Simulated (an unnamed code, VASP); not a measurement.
# MnSe in two plane-wave programs, part 2 of 2

Aim: how closely do two programs agree when they are given the same cell, functional and k mesh?  The cell comes out of the VASP series on this material, whose earlier steps may have relaxed, scaled or displaced it; both programs get it as it stands.

VASP 6.6.1 and the unnamed code.

So far: Starting point; VASP: relaxation of cell and atoms, LDA, DFT+U.

## Step 3: unnamed code: relaxation of cell and atoms, LDA, DFT+U

Level of this step: the unnamed code beside VASP: Kohn-Sham DFT, plane waves, LDA, DFT+U (unnamed code).

The unnamed code runs on its default PAW (the set named soft_2) files.

The same cell, functional (in two slightly different forms), mesh and smearing now go to the unnamed code, which takes its cutoff from its data sets.

Input file input.yaml:

```yaml
crystal:
  lattice:
    - [0.0, 2.6797211997, 2.6797211997]
    - [2.6797211997, 0.0, 2.6797211997]
    - [5.3480608082, 5.3480608082, 0.0113815912]
  atoms:
    - { symbol: Se, position: [0.5, 0.5, 0.25] }
    - { symbol: Se, position: [0.5, 0.5, 0.75] }
    - { symbol: Mn, position: [0.0, 0.0, 0.0], spin: 4.0 }
    - { symbol: Mn, position: [0.0, 0.0, 0.5], spin: -4.0 }
hamiltonian:
  xc: lda
  pseudopotentials: { kind: paw }
  hubbard: { sites: [{ species: Mn, l: d, u_eff: 3.9 }] }
magnetization:
  spin_polarized: true
kpoints:
  mp_grid: { grid: [8, 8, 8] }
scf:
  occupations: { method: gaussian, width: 0.03 }
relax:
  f_tol: 0.01
  max_steps: 60
  cell: { stress_tol: 0.05 }
output:
  forces: true
  stress: true
```

The run is started by

```bash
> dft run input.yaml --threads 4 --pin off --max-ram 9216MiB --backend cpu --events-out ev --progress --plain --runs-dir out
```

Numbers of over 12 decimals in the logs are rounded to 6 here.

Output:

```text
Se: projections on atomic orbitals take those of the free atom [Ar] 3d10 4s2 4p4, of charge +0.00 (hamiltonian.pseudopotentials.projection_atoms); the dataset's partial waves leave at most 2.3e-6 of an orbital's norm unspanned inside its sphere
Mn: projections on atomic orbitals take those of the free atom [Ne] 3s2 3p6 3d5 4s2, of charge +0.00 (hamiltonian.pseudopotentials.projection_atoms); the dataset's partial waves leave at most 9.0e-7 of an orbital's norm unspanned inside its sphere
Engine: dft, x86_64-unknown-linux-gnu
Pseudopotentials: kind: paw
Pseudopotential: Se, paw, valence charge 16, recommended cutoff 420 eV (normal), Se.paw
Pseudopotential: Mn, paw, valence charge 15, recommended cutoff 420 eV (normal), Mn.paw
Functional definition: SPW92
  exchange = slater_x
  correlation = pw_c
Crystal: 4 atoms, lattice volume = 76.726 Å³
Basis set: ecut = 420 eV, 1491 PW (Γ)
Bands: 42, of which v1, the nominal top of the filled ones, is band 31 counted from 1 (30 counted from 0)
Symmetry: 12 space group operations
Space group: R-3m (ITA 166), of the structure as read, at distance tolerance 4.2e-5 Å
Magnetic group: BNS 166.102 (UNI 1332), of the structure as read, at distance tolerance 4.2e-5 Å
k-points: 65 of 512
Non-local potential: Se, projectors of the file, l = 0: 2, l = 1: 2, l = 2: 3, l = 3: 1
Non-local potential: Mn, projectors of the file, l = 0: 3, l = 1: 2, l = 2: 3, l = 3: 1
PAW form: soft (Blöchl's): semilocal exchange-correlation on the pseudo side does not see the compensation charge
PAW frozen core: Se, regenerated for the run's functional, and the local potential with it (the file was generated under x = pbe(κ = 0.804, μ = 0.219515), c = pbe(β = 0.066725))
PAW frozen core: Mn, regenerated for the run's functional, and the local potential with it (the file was generated under x = pbe(κ = 0.804, μ = 0.219515), c = pbe(β = 0.066725))
PAW one-centre angular grid: Se, 590 points (default); XC on 64 Gauss nodes
PAW one-centre angular grid: Mn, 590 points (default); XC on 64 Gauss nodes
Initial density: superposition of atomic densities (chi_scale 0.1, normalization cell, long waves kept (reshape's long-wave potential 0.00 eV rms))
Starting moments: Σ|m| = 8 μB on 2 of 4 sites
Starting magnetic order: antiferromagnet; a translation exchanges its spin sublattices: spin-degenerate at every k-point
Initial wavefunctions: pseudopotential atomic-orbital guess
Functional: x = slater, c = lda
SCF iter   1: F=—  HF=-18452.053031 eV  |F-HF|=—  |Δ(HF+E_count)|=         —  Δρ=1.07e-1 (↑1.07e-1 ↓1.07e-1)  dr2=3.87e1  dr2_m=1.06e-1  M=0.000 μB ∫|m|=7.155 μB  β_m=0.30  ethr=3.10e-3  ⟨swp⟩=4.7  Hψ=9309  notcnv=0
preconditioner: auto → Kerker (q_TF=auto, 2.633 Å⁻¹)  [metal: Δε(μ)=0.004 eV  Ē_g=9.348 eV  σ=0.030 eV  W_gap=0.07  n_scr=28 (ndim 8)  ℏωp=21.6 eV  f_vac=0.000  D(μ)=5.13/eV (n_scr^D=60)]
spin=Collinear: Kerker preconditioning applied to the charge; magnetization (m = ρ↑ − ρ↓) channel mixes plain (no charge-response kernel on spin).
SCF iter   2: F=—  HF=-18447.396625 eV  |F-HF|=—  |Δ(HF+E_count)|=    4.66e0  Δρ=4.43e-2 (↑4.43e-2 ↓4.43e-2)  dr2=1.06e0  dr2_m=1.17e0  M=0.000 μB ∫|m|=8.832 μB  β_m=1.00  ethr=3.10e-3  ⟨swp⟩=3.8  Hψ=6267  notcnv=0  defer=269
preconditioner: auto → Resta (q_TF=auto, 2.633 Å⁻¹)  ε∞=6.3  [insulator: Δε(μ)=0.703 eV  Ē_g=9.388 eV  σ=0.030 eV  W_gap=1.00  n_scr=28 (ndim 8)  ℏωp=21.6 eV  f_vac=0.000  D(μ)=0.00/eV (n_scr^D=0)  ε∞_Penn≈6.3]
spin=Collinear: Resta preconditioning applied to the charge; magnetization (m = ρ↑ − ρ↓) channel mixes plain (no charge-response kernel on spin).
SCF iter   3: F=—  HF=-18447.233642 eV  |F-HF|=—  |Δ(HF+E_count)|=   1.63e-1  Δρ=1.35e-2 (↑1.35e-2 ↓1.35e-2)  dr2=3.78e-1  dr2_m=2.69e-2  M=0.000 μB ∫|m|=9.015 μB  β_m=1.00  ethr=1.70e-3  ⟨swp⟩=2.1  Hψ=3675  notcnv=0  defer=297
SCF iter   4: F=—  HF=-18447.275178 eV  |F-HF|=—  |Δ(HF+E_count)|=   4.15e-2  Δρ=5.62e-3 (↑5.62e-3 ↓5.62e-3)  dr2=2.94e-2  dr2_m=1.45e-2  M=0.000 μB ∫|m|=9.176 μB  β_m=0.30  ethr=6.10e-4  ⟨swp⟩=3.0  Hψ=5138  notcnv=0  defer=297
Mixer restart at iter 4: flushing history
spin-set hold released at iteration 4 (site moments contracting): the magnetisation degrees of freedom join the quasi-Newton model from the next iteration; the mixer history was flushed
SCF iter   5: F=—  HF=-18447.380363 eV  |F-HF|=—  |Δ(HF+E_count)|=   1.05e-1  Δρ=4.98e-3 (↑4.98e-3 ↓4.98e-3)  dr2=2.50e-2  dr2_m=1.15e-2  M=0.000 μB ∫|m|=9.204 μB  β_m=0.65  ethr=4.75e-5  ⟨swp⟩=2.4  Hψ=3707  notcnv=0  defer=277
SCF iter   6: F=—  HF=-18447.490877 eV  |F-HF|=—  |Δ(HF+E_count)|=   1.11e-1  Δρ=2.19e-3 (↑2.19e-3 ↓2.19e-3)  dr2=3.17e-3  dr2_m=1.81e-3  M=0.000 μB ∫|m|=9.271 μB  β_m=0.61  ethr=4.04e-5  ⟨swp⟩=3.0  Hψ=5216  notcnv=0  defer=277
SCF iter   7: F=—  HF=-18447.490055 eV  |F-HF|=—  |Δ(HF+E_count)|=   8.22e-4  Δρ=6.37e-4 (↑6.37e-4 ↓6.37e-4)  dr2=1.61e-4  dr2_m=2.29e-4  M=0.000 μB ∫|m|=9.275 μB  β_m=0.74  ethr=5.11e-6  ⟨swp⟩=2.1  Hψ=5585  notcnv=0  defer=271
SCF iter   8: F=—  HF=-18447.490297 eV  |F-HF|=—  |Δ(HF+E_count)|=   2.42e-4  Δρ=1.34e-4 (↑1.34e-4 ↓1.34e-4)  dr2=1.77e-5  dr2_m=5.12e-6  M=0.000 μB ∫|m|=9.273 μB  β_m=0.87  ethr=2.59e-7  ⟨swp⟩=2.0  Hψ=4468  notcnv=0  defer=271
[...]
spin=Collinear: Kerker preconditioning applied to the charge; magnetization (m = ρ↑ − ρ↓) channel mixes plain (no charge-response kernel on spin).
SCF iter   2: F=—  HF=-18447.109809 eV  |F-HF|=—  |Δ(HF+E_count)|=    4.60e0  Δρ=4.01e-2 (↑4.01e-2 ↓4.01e-2)  dr2=1.00e0  dr2_m=9.34e-1  M=0.000 μB ∫|m|=8.822 μB  β_m=1.00  ethr=3.10e-3  ⟨swp⟩=4.0  Hψ=6298  notcnv=0  defer=269
preconditioner: auto → Resta (q_TF=auto, 2.629 Å⁻¹)  ε∞=6.3  [insulator: Δε(μ)=0.736 eV  Ē_g=9.326 eV  σ=0.030 eV  W_gap=1.00  n_scr=28 (ndim 8)  ℏωp=21.5 eV  f_vac=0.000  D(μ)=0.00/eV (n_scr^D=0)  ε∞_Penn≈6.3]
spin=Collinear: Resta preconditioning applied to the charge; magnetization (m = ρ↑ − ρ↓) channel mixes plain (no charge-response kernel on spin).
SCF iter   3: F=—  HF=-18446.903464 eV  |F-HF|=—  |Δ(HF+E_count)|=   2.06e-1  Δρ=1.34e-2 (↑1.34e-2 ↓1.34e-2)  dr2=3.42e-1  dr2_m=2.64e-2  M=0.000 μB ∫|m|=9.044 μB  β_m=1.00  ethr=1.61e-3  ⟨swp⟩=2.6  Hψ=3740  notcnv=0  defer=294
SCF iter   4: F=—  HF=-18447.117989 eV  |F-HF|=—  |Δ(HF+E_count)|=   2.15e-1  Δρ=5.04e-3 (↑5.04e-3 ↓5.04e-3)  dr2=1.59e-2  dr2_m=1.35e-2  M=0.000 μB ∫|m|=9.192 μB  β_m=0.30  ethr=5.51e-4  ⟨swp⟩=3.0  Hψ=5145  notcnv=0  defer=294
Mixer restart at iter 4: flushing history
spin-set hold released at iteration 4 (site moments contracting): the magnetisation degrees of freedom join the quasi-Newton model from the next iteration; the mixer history was flushed
SCF iter   5: F=—  HF=-18447.303214 eV  |F-HF|=—  |Δ(HF+E_count)|=   1.85e-1  Δρ=4.47e-3 (↑4.47e-3 ↓4.47e-3)  dr2=1.95e-2  dr2_m=9.56e-3  M=0.000 μB ∫|m|=9.223 μB  β_m=0.65  ethr=2.57e-5  ⟨swp⟩=2.7  Hψ=5034  notcnv=0  defer=286
SCF iter   6: F=—  HF=-18447.494369 eV  |F-HF|=—  |Δ(HF+E_count)|=   1.91e-1  Δρ=2.75e-3 (↑2.75e-3 ↓2.75e-3)  dr2=5.98e-3  dr2_m=2.58e-3  M=0.000 μB ∫|m|=9.283 μB  β_m=0.58  ethr=2.57e-5  ⟨swp⟩=2.7  Hψ=5051  notcnv=0  defer=286
SCF iter   7: F=—  HF=-18447.491594 eV  |F-HF|=—  |Δ(HF+E_count)|=   2.77e-3  Δρ=7.89e-4 (↑7.89e-4 ↓7.89e-4)  dr2=2.37e-4  dr2_m=3.58e-4  M=0.000 μB ∫|m|=9.292 μB  β_m=0.77  ethr=9.65e-6  ⟨swp⟩=2.4  Hψ=5626  notcnv=0  defer=271
SCF iter   8: F=—  HF=-18447.491944 eV  |F-HF|=—  |Δ(HF+E_count)|=   3.50e-4  Δρ=1.04e-4 (↑1.04e-4 ↓1.04e-4)  dr2=1.49e-5  dr2_m=1.48e-6  M=0.000 μB ∫|m|=9.291 μB  β_m=0.89  ethr=3.83e-7  ⟨swp⟩=2.0  Hψ=4800  notcnv=0  defer=271
SCF iter   9: F=—  HF=-18447.491945 eV  |F-HF|=—  |Δ(HF+E_count)|=   1.59e-6  Δρ=1.95e-5 (↑1.95e-5 ↓1.95e-5)  dr2=6.42e-7  dr2_m=7.50e-8  M=0.000 μB ∫|m|=9.291 μB  β_m=0.94  ethr=2.40e-8  ⟨swp⟩=2.0  Hψ=3211  notcnv=0  defer=271
SCF iter  10: F=—  HF=-18447.491946 eV  |F-HF|=—  |Δ(HF+E_count)|=   3.21e-7  Δρ=6.11e-6 (↑6.11e-6 ↓6.11e-6)  dr2=1.62e-7  dr2_m=3.95e-10  M=0.000 μB ∫|m|=9.291 μB  β_m=0.84  ethr=1.61e-10  ⟨swp⟩=4.0  Hψ=7529  notcnv=0
SCF iter  11: F=-18447.491946 eV  HF=-18447.491946 eV  |F-HF|=8.02e-9  |Δ(HF+E_count)|=   1.10e-7  Δρ=4.49e-6 (↑4.49e-6 ↓4.49e-6)  dr2=3.54e-8  dr2_m=2.34e-9  M=0.000 μB ∫|m|=9.291 μB  ethr=1.61e-10  ⟨swp⟩=3.8  Hψ=6940  notcnv=0
SCF 1 converged in 11 iterations: F = -18447.491946 eV  dr2 = 3.54e-8
a single-point calculation of the run's input, under the relaxation's own `scf.mixing.negative_modes` where the relaxation goes by `scf.lower_state_search: light` itself or types `scf.max_iter`, was made at the relaxed geometry, from the atoms, in 11 SCF iterations in all. It converged +0.0 meV from the relaxation's final energy, with moments (0.00, 0.00, 4.38, -4.38 Bohr magnetons, atom by atom), which does not count as lower, and the relaxation's result stands. No further magnetic order was relaxed to its end, and one can end lower (see `relax.adjacent_minimum`).
SCF converged after 5 iterations
Magnetization: 0.0000 μB (31.0000 up, 31.0000 down)
Absolute magnetization: 9.2954 μB (∫|ρ↑−ρ↓|, with the PAW one-centre terms)
Spin contamination: 4.8939 ħ² per cell (⟨S²⟩ above its minimum at these occupations)
Per-site moments (μB) at R_I (Å): [(-1.3107600599516198e-15, 1.107677), (1.3152709280699818e-15, 1.107677), (4.383962, 1.107677), (-4.383962, 1.107677)]
Free energy (F): -18447.491946 eV
Harris-Foulkes:  -18447.491946 eV  (|F-HF|=0.00e0)
Internal energy: -18447.491946 eV  (E = F + TS)
E sigma→0 (E₀):  -18447.491946 eV
Fermi energy:    11.570849 eV
--- Per-component energies (eV) ---
  E_band       = -1294.016607
  E_kinetic    = 838.407571
  E_local      = -8685.036165  (includes V_loc(G=0)·N_el)
  E_nonlocal   = -665.496474
  E_hartree    = 3952.666819
  E_xc         = -428.183982
  E_vxc        = -481.350430  (∫ρ·V_xc dr)
  E_hubbard    = 1.393341  (on-site DFT+U / exact-exchange correction)
  E_vhub       = -18.030496  (the Hubbard potential's part of the band-sum identity)
  E_paw        = -6150.989679  (= ΣΔE_a)
  E_vpaw       = -187.842713  (= ΣTr[D̂ρ^β])
  E_aug_tail   = -0.001141  (compensation charges beyond the density's cutoff)
  E_ewald      = -7315.454865
  E_core_change = 5.202631  (= ΣΔE_core)
  E_smearing   = -0.000000  (= −TS)
  E_closure    = 0.000000  (closes the sum)
  Σ components = -18447.491946   (vs F -18447.491946, Δ=0.00e0)
--- Forces (eV/Å), atoms counted from 1 ---
  atom   1  Se    -0.00000000    -0.00000000     0.00000000
  atom   2  Se     0.00000000     0.00000000    -0.00000000
  atom   3  Mn    -0.00000000    -0.00000000     0.00000000
  atom   4  Mn     0.00000000     0.00000000     0.00000000
  max |Σ_I F_I| component: 2.10e-29 eV/Å
--- Stress (GPa, compression-positive) ---
       -0.002345      -0.000788       0.000788
       -0.000788      -0.002345       0.000788
        0.000788       0.000788      -0.002345
  P = ⅓ Tr σ = -0.0023 GPa (-0.023 kbar)
--- Relaxed structure (3 steps of the walk, 3 accepted, 1 SCFs on fresh bases) ---
  F+E_penalty+E_count = -18447.49194561 eV   max|allowed force component| = 5.259e-30 eV/Å   (the final SCF, on the basis selected at the relaxed cell)
  cell:  # Å, volume = 77.4502 Å³
    - [6.505213034913027e-19, 2.688874, 2.688874]
    - [2.688874, 3.2526065174565133e-19, 2.688874]
    - [5.363339967566, 5.363339967566, 0.014409]
  atoms:
    - { symbol: Se, position: [0.500000, 0.500000, 0.250000] }
    - { symbol: Se, position: [0.500000, 0.500000, 0.750000] }
    - { symbol: Mn, position: [0, 0, 0] }
    - { symbol: Mn, position: [0, 0, 0.5] }
```

It took 11 s on 4 threads of Intel Xeon 6975P-C (Granite Rapids), shared host; peak memory 0.81 GiB; 38 s of CPU time.

## Step 4: Side by side

Known differences besides the PAW data sets themselves: U acts on the PAW sphere in VASP and on atomic orbitals in the unnamed code, so only states and trends compare; the two LDA forms differ slightly; both relaxations stop at a tolerance, which leaves soft axes loose, and VASP keeps its plane-wave basis; the data sets hold 62 valence electrons in the unnamed code (default PAW (the set named soft_2) files) and 38 in VASP; the cutoff is 420 eV in the unnamed code and 450 eV in VASP; the unnamed code makes its cores anew for this functional, VASP keeps those of its LDA data sets; the unnamed code adds a Pulay correction to the stress that steers its cell, VASP none; site moments are counted in spheres of each program's own size. Total energies have different zeros and are not compared.

The two programs side by side:

```
                                         quantity  unnamed  VASP  difference
                                      volume (Å³)   77.45  76.59     +1.13 %
edge a after relaxation, in the typed setting (Å)   3.803  3.787     +0.40 %
edge c after relaxation, in the typed setting (Å)   7.585  7.559     +0.35 %
                               moment on Mn4 (μB)   -4.38  -4.41       +0.03
                               moment on Mn3 (μB)    4.38   4.41       -0.03
```

The walks stopped with 0.00 GPa left in the unnamed code and -0.05 GPa in VASP; each walk ends within a tolerance, so the volume difference is uncertain by about these residues over the bulk modulus, most in soft cells.

## Step 5: What came out

* difference in moment on Mn4 (relaxation of cell and atoms, LDA, DFT+U): 0.030 μB
* difference in volume (relaxation of cell and atoms, LDA, DFT+U): +1.1 %

**Reading.** The difference in moment on Mn4 is 0.030 μB (relaxation of cell and atoms, LDA, DFT+U). Among the rows given in per cent, the largest difference of the relaxation of cell and atoms, LDA, DFT+U pair is in volume, +1.1 %. How closely two codes agree says nothing of how well the functional describes the real material.

[Lines on the potential files, build, host, timing and source positions are cut from VASP's logs without a mark.]

[Logs are printed without paths, hosts, clocks, repeated set-up lines and the standing remarks that a program may print on its own settings, such as how far it seeks lower states.]

[Hosts, paths, dates, database ids (printed as entryN), source tags and the programs' standing remarks are cut or masked in the printed files.]
